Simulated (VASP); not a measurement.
# Ga2Pt (Fm-3m) in VASP: further runs

Runs on Ga2Pt. Level: PBEsol. Tasks: single point, relaxation of cell and atoms.

All numbers are computed with VASP 6.6.1; they aren't measurements. Logs are shortened: lines on timing, memory, paths and dates and some standing lists are left out, and cuts for length are marked.

## 1. The crystal as given

It takes space group Fm-3m (No. 225, cubic). The conventional cell has a = 5.561 Å, b = 5.561 Å, c = 5.561 Å, α = 90.00°, β = 90.00°, γ = 90.00°. Ga (site symmetry -43m) is surrounded by 4 Pt at 2.41 Å. Around Pt (site symmetry m-3m) lie 8 Ga at 2.41 Å.

## 2. Single point, PBEsol

INCAR reads:

```
SYSTEM = Ga2Pt
PREC     = Accurate       ! precision mode
ENCUT    = 520            ! plane-wave cutoff, eV
EDIFF    = 1E-7           ! SCF threshold, eV
ISMEAR   = 0              ! smearing method
SIGMA    = 0.1            ! smearing width, eV
LREAL    = .False.        ! projectors in reciprocal space
LASPH    = .True.         ! aspherical terms in the spheres
NELM     = 100            ! most SCF steps
ALGO     = Normal         ! electronic algorithm
ISIF     = 2              ! what is computed and relaxed
LWAVE    = .False.        ! write WAVECAR
LCHARG   = .True.         ! write CHGCAR
GGA      = PS             ! functional
LELF     = .True.         ! ELF
LVHAR    = .True.       
NBANDS   = 25             ! bands
```

KPOINTS reads:

```
regular mesh
0
Gamma
  14 14 14
  0 0 0
```

POSCAR reads:

```
Ga2Pt
1.0
    0.0000000000      2.7804160478      2.7804160478
    2.7804160478      0.0000000000      2.7804160478
    2.7804160478      2.7804160478      0.0000000000
Ga Pt
2 1
Direct
    0.2500000000      0.2500000000      0.2500000000
    0.7500000000      0.7500000000      0.7500000000
    0.0000000000      0.0000000000      0.0000000000
```

Potentials or basis: VASP PAW PBE potentials, release 64 (Ga_d, Pt).

On the command line:

```sh
> cat potpaw_PBE.64/Ga_d/POTCAR potpaw_PBE.64/Pt/POTCAR > POTCAR
> mpirun -np 1 vasp_std > vasp.out
```

OUTCAR:

```text
SYSTEM = Ga2Pt
   PREC = Accurate
   ENCUT = 520
   EDIFF = 1E-7
   ISMEAR = 0
   LREAL = .False.
   LASPH = .True.
   NELM = 100
   ISIF = 2
   GGA = PS

 ion  position               nearest neighbor table
   1  0.250  0.250  0.250-   3 2.41   3 2.41   3 2.41   3 2.41   2 2.78   2 2.78   2 2.78   2 2.78
                             2 2.78   2 2.78
   2  0.750  0.750  0.750-   3 2.41   3 2.41   3 2.41   3 2.41   1 2.78   1 2.78   1 2.78   1 2.78
                             1 2.78   1 2.78
   3  0.000  0.000  0.000-   1 2.41   2 2.41   2 2.41   2 2.41   2 2.41   1 2.41   1 2.41   1 2.41

  LATTYP: Found a face centered cubic cell.
 ALAT       =     5.5608320956

  Lattice vectors:

 A1 = (   0.0000000000,   2.7804160478,   2.7804160478)
 A2 = (   2.7804160478,   0.0000000000,   2.7804160478)
 A3 = (   2.7804160478,   2.7804160478,   0.0000000000)

Analysis of symmetry for initial positions (statically):
=====================================================================
 Subroutine PRICEL returns:
 Original cell was already a primitive cell.

 Routine SETGRP: Setting up the symmetry group for a
 face centered cubic supercell.

 Subroutine GETGRP returns: Found 48 space group operations
 (whereof 48 operations were pure point group operations)
 out of a pool of 48 trial point group operations.

The static configuration has the point symmetry O_h .

Analysis of symmetry for dynamics (positions and initial velocities):
=====================================================================
 Subroutine PRICEL returns:
 Original cell was already a primitive cell.

 Routine SETGRP: Setting up the symmetry group for a
 face centered cubic supercell.

 Subroutine GETGRP returns: Found 48 space group operations
 (whereof 48 operations were pure point group operations)
 out of a pool of 48 trial point group operations.

The dynamic configuration has the point symmetry O_h .

 Subroutine INISYM returns: Found 48 space group operations
 (whereof 48 operations are pure point group operations),
 and found     1 'primitive' translations

----------------------------------------------------------------------------------------

                                     Primitive cell

  volume of cell :      42.9892

  direct lattice vectors                    reciprocal lattice vectors
     0.000000000  2.780416048  2.780416048    -0.179829202  0.179829202  0.179829202
     2.780416048  0.000000000  2.780416048     0.179829202 -0.179829202  0.179829202
     2.780416048  2.780416048  0.000000000     0.179829202  0.179829202 -0.179829202

  length of vectors
     3.932102084  3.932102084  3.932102084     0.311473315  0.311473315  0.311473315

  position of ions in fractional coordinates (direct lattice)
     0.250000000  0.250000000  0.250000000
     0.750000000  0.750000000  0.750000000
     0.000000000  0.000000000  0.000000000

  ion indices of the primitive-cell ions
   primitive index   ion index
                 1           1
                 2           2
                 3           3

----------------------------------------------------------------------------------------

 KPOINTS: regular mesh

Automatic generation of k-mesh.
 Grid dimensions read from file:
 generate k-points for:   14   14   14

 Generating k-lattice:

  Cartesian coordinates                     Fractional coordinates (reciprocal lattice)
    -0.012844943  0.012844943  0.012844943     0.071428571  0.000000000  0.000000000
     0.012844943 -0.012844943  0.012844943     0.000000000  0.071428571  0.000000000
     0.012844943  0.012844943 -0.012844943     0.000000000  0.000000000  0.071428571

  Length of vectors
     0.022248094  0.022248094  0.022248094

  Shift w.r.t. Gamma in fractional coordinates (k-lattice)
     0.000000000  0.000000000  0.000000000

 Subroutine IBZKPT returns following result:
 ===========================================

 Found    104 irreducible k-points:

 Following reciprocal coordinates:
            Coordinates               Weight
  0.000000  0.000000  0.000000      1.000000
  0.071429  0.000000  0.000000      8.000000
  0.142857  0.000000  0.000000      8.000000
  0.214286  0.000000  0.000000      8.000000
  0.285714  0.000000  0.000000      8.000000
  0.357143  0.000000  0.000000      8.000000
[... 16 lines left out ...]
  0.214286  0.142857  0.000000     24.000000
  0.285714  0.142857  0.000000     24.000000
 [... further k-points ...]
   k-points           NKPTS =    104   k-points in BZ     NKDIM =    104   number of bands    NBANDS=     25
   number of dos      NEDOS =    301   number of ions     NIONS =      3
   total plane-waves  NPLWV =  27000
   dimension x,y,z NGX =    30 NGY =   30 NGZ =   30
   dimension x,y,z NGXF=    60 NGYF=   60 NGZF=   60
   ions per type =               2   1
   NGX,Y,Z   is equivalent  to a cutoff of  12.68, 12.68, 12.68 a.u.
   NGXF,Y,Z  is equivalent  to a cutoff of  25.37, 25.37, 25.37 a.u.
 SYSTEM =  Ga2Pt
   PREC   = accura    normal or accurate (medium, high low for compatibility)
   ISTART =      0    job   : 0-new  1-cont  2-samecut
   ICHARG =      2    charge: 1-file 2-atom 10-const
   ISPIN  =      1    spin polarized calculation?
   LNONCOLLINEAR =      F non collinear calculations
   LSORBIT =      F    spin-orbit coupling
   LASPH  =      T    aspherical Exc in radial PAW
   ENCUT  =  520.0 eV  38.22 Ry    6.18 a.u.   7.31  7.31  7.31*2*pi/ulx,y,z
   NELM   =    100;   NELMIN=  2; NELMDL= -5     # of ELM steps
   EDIFF  = 0.1E-06   stopping-criterion for ELM
   LREAL  =      F    real-space projection
   EDIFFG = 0.1E-05   stopping-criterion for IOM
   NSW    =      0    number of steps for IOM
   IBRION =     -1    ionic relax: 0-MD 1-quasi-New 2-CG
   NFREE  =      0    steps in history (QN), initial steepest desc. (CG)
   ISIF   =      2    stress and relaxation
   ISYM   =      2    0-nonsym 1-usesym 2-fastsym
   POTIM  = 0.5000    time-step for ionic-motion
   TEBEG  =    0.0;   TEEND  =   0.0 temperature during run
   PSTRESS=    0.0 pullay stress
   NELECT =      36.0000    total number of electrons
   NUPDOWN=      -1.0000    fix difference up-down
   EMIN   =  10.00;   EMAX   =-10.00  energy-range for DOS
   EFERMI =   0.00;   METHOD = LEGACY
   ISMEAR =     0;   SIGMA  =   0.10  broadening in eV -4-tet -1-fermi 0-gaus
   EFERMI_NEDOS =   21; number of points for ismear=-14 and -15
   IALGO  =     38    algorithm
   IMIX   =      4    mixing-type and parameters
     AMIX     =   0.40;   BMIX     =  1.00
     AMIX_MAG =   1.60;   BMIX_MAG =  1.00
  volume/ion in A,a.u.               =      14.33        96.70
  Fermi-wavevector in a.u.,A,eV,Ry     =   1.543083  2.916004 32.396891  2.381104
  Thomas-Fermi vector in A             =   2.648796
   LORBIT       =      0    0 simple, 1 ext, 2 COOP (PROOUT), +10 PAW based schemes
   GGA     = PS    functional components
   LHFCALC =     F    Hartree Fock is set to
   AEXX    =    0.0000 exact exchange contribution
   IVDW    =     0    specifies the selected vdW correction
   LEPSILON=     F    determine dielectric tensor
   LRPA    =     F    only Hartree local field effects (RPA)
 non-spin polarized calculation
 Gauss-broadening in eV      SIGMA  =   0.10
  energy-cutoff  :      520.00
  volume of cell :       42.99
 maximum number of plane-waves:      1185
 NGX is ok and might be reduce to    30
   NGX = 15   NGY = 15   NGZ = 15

 number of electron      36.0000026 magnetization

 Free energy of the ion-electron system (eV)
  ---------------------------------------------------
  ext. energy  EPLUGINS =         0.00000000
  ---------------------------------------------------
  free energy    TOTEN  =       -14.46597819 eV

  energy without entropy =      -14.46080542  energy(sigma->0) =      -14.46339181

 E-fermi :   9.5729     XC(G=0): -12.8379

 val. band max:        9.5688532722   @ k =  -0.4286   0.2857   0.1429
 cond. band min:       9.6034545100   @ k =   0.2857   0.1429   0.0714
 fundamental gap:      0.0346012377
 Fermi energy:         9.5728859480

 k-point     1 :       0.0000    0.0000    0.0000
  band No.  band energies     occupation
      1      -5.8837      2.00000
      2      -5.8837      2.00000
      3      -5.6887      2.00000
      4      -5.6887      2.00000
      5      -5.6887      2.00000
      6      -5.4203      2.00000
[... 17 lines left out ...]
     24      16.0001      0.00000
     25      16.0001      0.00000

 k-point     2 :       0.0714    0.0000    0.0000
  band No.  band energies     occupation
      1      -5.8748      2.00000
      2      -5.8748      2.00000
      3      -5.6943      2.00000
      4      -5.6857      2.00000
      5      -5.6857      2.00000
      6      -5.4235      2.00000
[... 17 lines left out ...]
     24      16.4671      0.00000
     25      16.4677      0.00000

 k-point     3 :       0.1429    0.0000    0.0000
  band No.  band energies     occupation
      1      -5.8487      2.00000
      2      -5.8487      2.00000
      3      -5.7057      2.00000
      4      -5.6770      2.00000
      5      -5.6770      2.00000
      6      -5.4330      2.00000
[... 17 lines left out ...]
     24      17.3291      0.00000
     25      17.3536      0.00000

 k-point     4 :       0.2143    0.0000    0.0000
  band No.  band energies     occupation
      1      -5.8069      2.00000
      2      -5.8069      2.00000
      3      -5.7131      2.00000
      4      -5.6631      2.00000
      5      -5.6631      2.00000
      6      -5.4483      2.00000
[... 17 lines left out ...]
     24      18.0959      0.00000
     25      18.2661      0.00000

 k-point     5 :       0.2857    0.0000    0.0000
  band No.  band energies     occupation
      1      -5.7520      2.00000
      2      -5.7520      2.00000
      3      -5.7094      2.00000
      4      -5.6451      2.00000
      5      -5.6451      2.00000
      6      -5.4684      2.00000
[... 17 lines left out ...]
     24      18.6733      0.00000
     25      19.2758      0.00000

 k-point     6 :       0.3571    0.0000    0.0000
  band No.  band energies     occupation
      1      -5.6928      2.00000
      2      -5.6873      2.00000
      3      -5.6873      2.00000
      4      -5.6246      2.00000
      5      -5.6246      2.00000
      6      -5.4913      2.00000
[... 17 lines left out ...]
     24      19.5297      0.00000
     25      20.3113      0.00000
[... 393 lines left out ...]
 k-point    21 :      -0.0714    0.0714    0.0000
  band No.  band energies     occupation
      1      -5.8674      2.00000
      2      -5.8533      2.00000
      3      -5.7030      2.00000
      4      -5.6811      2.00000
      5      -5.6796      2.00000
      6      -5.4299      2.00000
[... 17 lines left out ...]
     24      16.3071      0.00000
     25      17.0798      0.00000

 k-point    22 :       0.1429    0.1429    0.0000
  band No.  band energies     occupation
      1      -5.8650      2.00000
      2      -5.8166      2.00000
      3      -5.7180      2.00000
      4      -5.6724      2.00000
      5      -5.6724      2.00000
      6      -5.4331      2.00000
[... 17 lines left out ...]
     24      16.6092      0.00000
     25      19.0804      0.00000

 k-point    23 :       0.2143    0.1429    0.0000
  band No.  band energies     occupation
      1      -5.8484      2.00000
      2      -5.7833      2.00000
      3      -5.7265      2.00000
      4      -5.6624      2.00000
      5      -5.6606      2.00000
      6      -5.4477      2.00000
[... 17 lines left out ...]
     24      16.8900      0.00000
     25      19.8423      0.00000

 k-point    24 :       0.2857    0.1429    0.0000
  band No.  band energies     occupation
      1      -5.8174      2.00000
      2      -5.7557      2.00000
      3      -5.7110      2.00000
      4      -5.6479      2.00000
      5      -5.6404      2.00000
      6      -5.4767      2.00000
[... 17 lines left out ...]
     24      17.0590      0.00000
     25      20.3709      0.00000

 [... further k-points ...]

------------------------ aborting loop because EDIFF is reached ----------------------------------------

  FORCE on cell =-STRESS in cart. coord.  units (eV):
  Direction    XX          YY          ZZ          XY          YZ          ZX
  --------------------------------------------------------------------------------------
  -------------------------------------------------------------------------------------
  Total       10.8332071     10.8332071     10.8332071      0.0000000      0.0000000      0.0000000
  in kB      403.7460391    403.7460391    403.7460391      0.0000000      0.0000000      0.0000000
  external PRESSURE =     403.7460391 kB  Pullay stress =       0.0000000 kB

 VOLUME and BASIS-vectors are now :
 -----------------------------------------------------------------------------
  energy-cutoff  :      520.00
  volume of cell :       42.99
      direct lattice vectors                 reciprocal lattice vectors
     0.000000000  2.780416048  2.780416048    -0.179829202  0.179829202  0.179829202
     2.780416048  0.000000000  2.780416048     0.179829202 -0.179829202  0.179829202
     2.780416048  2.780416048  0.000000000     0.179829202  0.179829202 -0.179829202

 POSITION                                       TOTAL-FORCE (eV/Angst)
 -----------------------------------------------------------------------------------
      1.39021      1.39021      1.39021        -0.000000      0.000000      0.000000
      4.17062      4.17062      4.17062         0.000000     -0.000000     -0.000000
      0.00000      0.00000      0.00000         0.000000      0.000000      0.000000
 -----------------------------------------------------------------------------------
    total drift:                               -0.000000     -0.000000      0.000000

  FREE ENERGIE OF THE ION-ELECTRON SYSTEM (eV)
  ---------------------------------------------------
  free  energy   TOTEN  =       -14.4659781929 eV

  energy  without entropy=      -14.4608054196  energy(sigma->0) =      -14.46339181
```

It took 59 s on 1 thread of Intel Xeon 6975P-C (Granite Rapids), shared host; peak memory 0.24 GiB.

Results:

* Free energy: -14.4660 eV
* Pressure: 40.4 GPa
* Band gap on the k mesh: none (metal or under the smearing width)

Caveat: the pressure on the cell as given is tens of GPa; the PAW data sets were made with another functional, which shifts forces and pressure a little. Spin-orbit coupling is left out, which matters for the levels of Pt.

## 3. Relaxation of cell and atoms, PBEsol, target pressure 40 GPa, at which the enthalpy is minimised

This run uses another cell than the first one, of 14.25 Å³/atom, 0.995 times its volume.

INCAR reads:

```
  PREC = Accurate
  ENCUT = 600
  EDIFF = 1E-6
  ISMEAR = 0
  SIGMA = 0.1
  LREAL = False
  LASPH = True
  NELM = 100
  ALGO = Normal
  ISIF = 3
  LWAVE = False
  LCHARG = False
  GGA = PS
  IBRION = 2
  NSW = 70
  EDIFFG = -0.008
  PSTRESS = 400.0
```

KPOINTS reads:

```
regular mesh
0
Gamma
  14 14 14
```

POSCAR reads:

```
Ga2Pt
1.0
    0.0000000000      2.7754683250      2.7754683250
    2.7754683250      0.0000000000      2.7754683250
    2.7754683250      2.7754683250      0.0000000000
Ga Pt
2 1
Direct
    0.2500000000      0.2500000000      0.2500000000
    0.7500000000      0.7500000000      0.7500000000
    0.0000000000      0.0000000000      0.0000000000
```

Potentials or basis: VASP PAW PBE potentials, release 64 (Ga_d, Pt).

On the command line:

```sh
> cat potpaw_PBE.64/Ga_d/POTCAR potpaw_PBE.64/Pt/POTCAR > POTCAR
> mpirun -np 1 vasp_std > vasp.out
```

Wall time 91 s (1 thread of Intel Xeon 6975P-C (Granite Rapids), shared host); peak memory 0.26 GiB.

The run converged. Its results:

- Free energy: -14.4792 eV
- Relaxed volume: 14.35 Å³/atom
- Relaxed cell: a = 3.934 Å, b = 3.934 Å, c = 3.934 Å, α = 60.00°, β = 60.00°, γ = 60.00°
- Space group after relaxing (to 0.05 Å): Fm-3m (No. 225)
- Energy change on relaxing (the enthalpy is what falls): -24.2 meV/atom
- Ionic steps: 3
- Pressure after relaxing: 40.0 GPa
- Band gap on the k mesh: none (metal or under the smearing width)

The path:
| step | energy change (eV) | largest force (eV/Å) | pressure (GPa) | volume (Å³) |
| --- | --- | --- | --- | --- |
| 1 | 0.0000 | 0.0000 | 42.05 | 42.76 |
| 2 | -0.2703 | 0.0000 | 34.06 | 43.90 |
| 3 | -0.0726 | 0.0000 | 40.00 | 43.04 |

Final structure:
```yaml
crystal:
  lattice:
    - [0.00000, 2.78159, 2.78159]
    - [2.78159, 0.00000, 2.78159]
    - [2.78159, 2.78159, 0.00000]
  atoms:
    - { symbol: Ga, position: [0.25000, 0.25000, 0.25000] }
    - { symbol: Ga, position: [0.75000, 0.75000, 0.75000] }
    - { symbol: Pt, position: [0.00000, 0.00000, 0.00000] }
```

Levels at points of the mesh, in eV from the Fermi level:
```
           k point  band 16  band 17  band 18  band 19  band 20  band 21
(0.00, 0.00, 0.00)    -4.04     1.12     5.88     5.88     5.88     6.19
(0.50, 0.00, 0.00)    -3.92    -3.92     1.25     1.25     3.19     5.80
(0.50, 0.50, 0.00)    -3.87    -3.30    -2.50    -2.50     3.11     4.54
```

Caveat: the cell is relaxed towards a set pressure, so the enthalpy falls and the energy may rise; the PAW data sets were made with another functional, which shifts forces and pressure a little.
